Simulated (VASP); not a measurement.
# HfW2 in VASP: single point with PBEsol

Aim: the single point of HfW2 with PBEsol.

All numbers are computed with VASP 6.6.1; they aren't measurements. Logs are shortened: lines on timing, memory, paths and dates and some standing lists are left out, and cuts for length are marked.

### Step 1. The cell of the first run

The typed cell holds 6 atoms: a = 5.343 Å, b = 5.343 Å, c = 5.493 Å, α = 59.07°, β = 59.07°, γ = 59.37°.

### Step 2. Single point, PBEsol (uniaxial strain along c: +3.0 %)

Contents of INCAR:

```
SYSTEM = HfW2
  ALGO = Fast
  EDIFF = 1E-6
  ENCUT = 520
  GGA = PS
  ISIF = 2
  ISMEAR = 0
  LASPH = .TRUE.
  LCHARG = .FALSE.
  LREAL = .FALSE.
  LWAVE = .FALSE.
  NBANDS = 47
  NELM = 100
  PREC = Accurate
  SIGMA = 0.1
```

Contents of KPOINTS:

```
k-points
0
G
  8 8 8
  0 0 0
```

Contents of POSCAR:

```
HfW2
1.0
    0.0707033987      3.8132699677      3.7425665691
    3.8132699677      0.0707033987      3.7425665691
    3.8839733664      3.8839733664      0.0000000000
Hf W
2 4
Direct
    0.5000622069      0.5000622069      0.4999170604
    0.7499377931      0.7499377931      0.7500829396
    0.1250000000      0.1250000000      0.1250000000
    0.6250000000      0.1250000000      0.1250000000
    0.1250000000      0.1250000000      0.6250000000
    0.1250000000      0.6250000000      0.1250000000
```

Potentials or basis: VASP PAW PBE potentials, release 64 (Hf_pv, W_sv).

On the command line:

```sh
> cat potpaw_PBE.64/Hf_pv/POTCAR potpaw_PBE.64/W_sv/POTCAR > POTCAR
> mpirun -np 1 vasp_std > vasp.out
```

OUTCAR:

```text
SYSTEM = HfW2
   EDIFF = 1E-6
   ENCUT = 520
   GGA = PS
   ISIF = 2
   ISMEAR = 0
   LASPH = .TRUE.
   LREAL = .FALSE.
   NELM = 100
   PREC = Accurate

 ion  position               nearest neighbor table
   1  0.500  0.500  0.500-   6 3.10   4 3.10   3 3.12   3 3.12   5 3.12   5 3.12   5 3.13   3 3.13
                             4 3.19   6 3.19   6 3.19   4 3.19   2 3.24   2 3.24   2 3.32   2 3.32
   2  0.750  0.750  0.750-   4 3.10   6 3.10   3 3.12   3 3.12   5 3.12   5 3.12   5 3.13   3 3.13
                             6 3.19   4 3.19   4 3.19   6 3.19   1 3.24   1 3.24   1 3.32   1 3.32
   3  0.125  0.125  0.125-   4 2.67   6 2.67   6 2.67   4 2.67   5 2.75   5 2.75   1 3.12   2 3.12
                             1 3.12   2 3.12   1 3.13   2 3.13
   4  0.625  0.125  0.125-   6 2.65   6 2.65   3 2.67   3 2.67   5 2.67   5 2.67   2 3.10   1 3.10
                             2 3.19   1 3.19   2 3.19   1 3.19
   5  0.125  0.125  0.625-   4 2.67   6 2.67   6 2.67   4 2.67   3 2.75   3 2.75   1 3.12   2 3.12
                             1 3.12   2 3.12   1 3.13   2 3.13
   6  0.125  0.625  0.125-   4 2.65   4 2.65   3 2.67   3 2.67   5 2.67   5 2.67   1 3.10   2 3.10
                             2 3.19   1 3.19   2 3.19   1 3.19

  LATTYP: Found a body centered orthorhombic cell.
 ALAT       =     5.2927884000
 B/A-ratio  =     1.0377833753
 C/A-ratio  =     1.4142135624

  Lattice vectors:

 A1 = (   3.8132699677,   0.0707033987,  -3.7425665691)
 A2 = (  -3.8132699677,  -0.0707033987,  -3.7425665691)
 A3 = (   0.0707033987,   3.8132699677,   3.7425665691)

Analysis of symmetry for initial positions (statically):
=====================================================================
 Subroutine PRICEL returns:
 Original cell was already a primitive cell.

 Routine SETGRP: Setting up the symmetry group for a
 body centered orthorhombic supercell.

 Subroutine GETGRP returns: Found  4 space group operations
 (whereof  2 operations were pure point group operations)
 out of a pool of  8 trial point group operations.

The static configuration has the point symmetry C_1h.
 The point group associated with its full space group is C_2h.

Analysis of symmetry for dynamics (positions and initial velocities):
=====================================================================
 Subroutine PRICEL returns:
 Original cell was already a primitive cell.

 Routine SETGRP: Setting up the symmetry group for a
 body centered orthorhombic supercell.

 Subroutine GETGRP returns: Found  4 space group operations
 (whereof  2 operations were pure point group operations)
 out of a pool of  8 trial point group operations.

The dynamic configuration has the point symmetry C_1h.
 The point group associated with its full space group is C_2h.

 Subroutine INISYM returns: Found  4 space group operations
 (whereof  2 operations are pure point group operations),
 and found     1 'primitive' translations

----------------------------------------------------------------------------------------

                                     Primitive cell

  volume of cell :     108.8041

  direct lattice vectors                    reciprocal lattice vectors
     0.070703399  3.813269968  3.742566569    -0.133598158  0.133598158  0.133598158
     3.813269968  0.070703399  3.742566569     0.133598158 -0.133598158  0.133598158
     3.883973366  3.883973366  0.000000000     0.128734147  0.128734147 -0.133598158

  length of vectors
     5.343484943  5.343484943  5.492767811     0.231398798  0.231398798  0.225817247

  position of ions in fractional coordinates (direct lattice)
     0.500062207  0.500062207  0.499917060
     0.749937793  0.749937793  0.750082940
     0.125000000  0.125000000  0.125000000
     0.625000000  0.125000000  0.125000000
     0.125000000  0.125000000  0.625000000
     0.125000000  0.625000000  0.125000000

  ion indices of the primitive-cell ions
   primitive index   ion index
                 1           1
                 2           2
                 3           3
                 4           4
                 5           5
                 6           6

----------------------------------------------------------------------------------------

 KPOINTS: k-points

Automatic generation of k-mesh.
 Grid dimensions read from file:
 generate k-points for:    8    8    8

 Generating k-lattice:

  Cartesian coordinates                     Fractional coordinates (reciprocal lattice)
    -0.016699770  0.016699770  0.016699770     0.125000000  0.000000000  0.000000000
     0.016699770 -0.016699770  0.016699770     0.000000000  0.125000000  0.000000000
     0.016091768  0.016091768 -0.016699770    -0.000000000 -0.000000000  0.125000000

  Length of vectors
     0.028924850  0.028924850  0.028227156

  Shift w.r.t. Gamma in fractional coordinates (k-lattice)
     0.000000000  0.000000000  0.000000000

 Subroutine IBZKPT returns following result:
 ===========================================

 Found    150 irreducible k-points:

 Following reciprocal coordinates:
            Coordinates               Weight
  0.000000  0.000000  0.000000      1.000000
  0.125000 -0.000000  0.000000      4.000000
  0.250000 -0.000000  0.000000      4.000000
  0.375000  0.000000  0.000000      4.000000
  0.500000 -0.000000  0.000000      2.000000
  0.125000  0.125000  0.000000      2.000000
[... 16 lines left out ...]
  0.125000  0.125000  0.125000      2.000000
  0.125000 -0.000000  0.125000      4.000000
 [... further k-points ...]
   k-points           NKPTS =    150   k-points in BZ     NKDIM =    150   number of bands    NBANDS=     47
   number of dos      NEDOS =    301   number of ions     NIONS =      6
   total plane-waves  NPLWV =  67200
   dimension x,y,z NGX =    40 NGY =   40 NGZ =   42
   dimension x,y,z NGXF=    80 NGYF=   80 NGZF=   84
   ions per type =               2   4
   NGX,Y,Z   is equivalent  to a cutoff of  12.44, 12.44, 12.71 a.u.
   NGXF,Y,Z  is equivalent  to a cutoff of  24.89, 24.89, 25.42 a.u.
 SYSTEM =  HfW2
   PREC   = accura    normal or accurate (medium, high low for compatibility)
   ISTART =      0    job   : 0-new  1-cont  2-samecut
   ICHARG =      2    charge: 1-file 2-atom 10-const
   ISPIN  =      1    spin polarized calculation?
   LNONCOLLINEAR =      F non collinear calculations
   LSORBIT =      F    spin-orbit coupling
   LASPH  =      T    aspherical Exc in radial PAW
   ENCUT  =  520.0 eV  38.22 Ry    6.18 a.u.   9.94  9.94 10.21*2*pi/ulx,y,z
   NELM   =    100;   NELMIN=  2; NELMDL= -5     # of ELM steps
   EDIFF  = 0.1E-05   stopping-criterion for ELM
   LREAL  =      F    real-space projection
   EDIFFG = 0.1E-04   stopping-criterion for IOM
   NSW    =      0    number of steps for IOM
   IBRION =     -1    ionic relax: 0-MD 1-quasi-New 2-CG
   NFREE  =      0    steps in history (QN), initial steepest desc. (CG)
   ISIF   =      2    stress and relaxation
   ISYM   =      2    0-nonsym 1-usesym 2-fastsym
   POTIM  = 0.5000    time-step for ionic-motion
   TEBEG  =    0.0;   TEEND  =   0.0 temperature during run
   PSTRESS=    0.0 pullay stress
   NELECT =      76.0000    total number of electrons
   NUPDOWN=      -1.0000    fix difference up-down
   EMIN   =  10.00;   EMAX   =-10.00  energy-range for DOS
   EFERMI =   0.00;   METHOD = LEGACY
   ISMEAR =     0;   SIGMA  =   0.10  broadening in eV -4-tet -1-fermi 0-gaus
   EFERMI_NEDOS =   21; number of points for ismear=-14 and -15
   IALGO  =     68    algorithm
   IMIX   =      4    mixing-type and parameters
     AMIX     =   0.40;   BMIX     =  1.00
     AMIX_MAG =   1.60;   BMIX_MAG =  1.00
  volume/ion in A,a.u.               =      18.13       122.37
  Fermi-wavevector in a.u.,A,eV,Ry     =   1.452549  2.744920 28.706931  2.109900
  Thomas-Fermi vector in A             =   2.569919
   LORBIT       =      0    0 simple, 1 ext, 2 COOP (PROOUT), +10 PAW based schemes
   GGA     = PS    functional components
   LHFCALC =     F    Hartree Fock is set to
   AEXX    =    0.0000 exact exchange contribution
   IVDW    =     0    specifies the selected vdW correction
   LEPSILON=     F    determine dielectric tensor
   LRPA    =     F    only Hartree local field effects (RPA)
 non-spin polarized calculation
 RMM-DIIS sequential band-by-band and
 Gauss-broadening in eV      SIGMA  =   0.10
  energy-cutoff  :      520.00
  volume of cell :      108.80
 maximum number of plane-waves:      2954
   NGX = 19   NGY = 19   NGZ = 21

 number of electron      75.9999998 magnetization

 Free energy of the ion-electron system (eV)
  ---------------------------------------------------
  ext. energy  EPLUGINS =         0.00000000
  ---------------------------------------------------
  free energy    TOTEN  =       -77.11652568 eV

  energy without entropy =      -77.10199797  energy(sigma->0) =      -77.10926182

 E-fermi :   7.9279     XC(G=0): -12.7546

 val. band max:        7.9235176301   @ k =  -0.3750  -0.3750   0.1250
 cond. band min:       7.9350678059   @ k =   0.0000   0.0000   0.0000
 fundamental gap:      0.0115501758
 Fermi energy:         7.9279174692

 k-point     1 :       0.0000    0.0000    0.0000
  band No.  band energies     occupation
      1     -65.5593      2.00000
      2     -65.4315      2.00000
      3     -65.3948      2.00000
      4     -65.3734      2.00000
      5     -30.8809      2.00000
      6     -30.1671      2.00000
[... 39 lines left out ...]
     46      10.5939      0.00000
     47      11.9660      0.00000

 k-point     2 :       0.1250   -0.0000    0.0000
  band No.  band energies     occupation
      1     -65.5548      2.00000
      2     -65.4315      2.00000
      3     -65.3961      2.00000
      4     -65.3766      2.00000
      5     -30.8380      2.00000
      6     -30.1480      2.00000
[... 39 lines left out ...]
     46      10.6114      0.00000
     47      12.0207      0.00000

 k-point     3 :       0.2500   -0.0000    0.0000
  band No.  band energies     occupation
      1     -65.5431      2.00000
      2     -65.4315      2.00000
      3     -65.4019      2.00000
      4     -65.3829      2.00000
      5     -30.7260      2.00000
      6     -30.1039      2.00000
[... 1039 lines left out ...]
     46      10.6216      0.00000
     47      11.9713      0.00000

 k-point    24 :       0.1250   -0.0000    0.1250
  band No.  band energies     occupation
      1     -65.5535      2.00000
      2     -65.4339      2.00000
      3     -65.3949      2.00000
      4     -65.3767      2.00000
      5     -30.8286      2.00000
      6     -30.1558      2.00000
[... 39 lines left out ...]
     46      10.7350      0.00000
     47      11.9684      0.00000

 [... further k-points ...]

------------------------ aborting loop because EDIFF is reached ----------------------------------------

  FORCE on cell =-STRESS in cart. coord.  units (eV):
  Direction    XX          YY          ZZ          XY          YZ          ZX
  --------------------------------------------------------------------------------------
  -------------------------------------------------------------------------------------
  Total       -2.7907192     -2.7907192     -0.8350010     -2.6097479      0.0001515      0.0001516
  in kB      -41.0942831    -41.0942831    -12.2956716    -38.4294198      0.0022307      0.0022316
  external PRESSURE =     -31.4947459 kB  Pullay stress =       0.0000000 kB

 VOLUME and BASIS-vectors are now :
 -----------------------------------------------------------------------------
  energy-cutoff  :      520.00
  volume of cell :      108.80
      direct lattice vectors                 reciprocal lattice vectors
     0.070703399  3.813269968  3.742566569    -0.133598158  0.133598158  0.133598158
     3.813269968  0.070703399  3.742566569     0.133598158 -0.133598158  0.133598158
     3.883973366  3.883973366  0.000000000     0.128734147  0.128734147 -0.133598158

 POSITION                                       TOTAL-FORCE (eV/Angst)
 -----------------------------------------------------------------------------------
      3.88389      3.88389      3.74303         0.000975      0.000975      0.005103
      5.82604      5.82604      5.61338        -0.000975     -0.000975     -0.005103
      0.97099      0.97099      0.93564         0.000000      0.000000      0.000000
      1.00635      2.87763      2.80692         0.000000      0.000000      0.000000
      2.91298      2.91298      0.93564         0.000000      0.000000      0.000000
      2.87763      1.00635      2.80692         0.000000      0.000000     -0.000000
 -----------------------------------------------------------------------------------
    total drift:                               -0.000000     -0.000000      0.000000

  FREE ENERGIE OF THE ION-ELECTRON SYSTEM (eV)
  ---------------------------------------------------
  free  energy   TOTEN  =       -77.1165256839 eV

  energy  without entropy=      -77.1019979657  energy(sigma->0) =      -77.10926182
```

It took 28 min on 1 thread of Intel Xeon (Emerald Rapids), shared host; peak memory 0.68 GiB.

What came out:

| Item | Value |
| --- | --- |
| Free energy | -77.1165 eV |
| Pressure | -3.1 GPa |
| Largest force | 0.005 eV/Å |
| Band gap on the k mesh | zero (bands 38 and 39 overlap by 1.53 eV) |

Forces on the atoms (eV/Å):
```
Hf   0.001  0.001  0.005
Hf  -0.001 -0.001 -0.005
W    0.000  0.000  0.000
W    0.000  0.000  0.000
W    0.000  0.000  0.000
W    0.000  0.000  0.000
```

Caveat: the cell differs from its parent crystal (uniaxial strain along c: +3.0 %); the cell stands under tension; the PAW data sets were made with another functional, which shifts forces and pressure a little; spin-orbit coupling is left out, which moves the levels of the heavy elements.
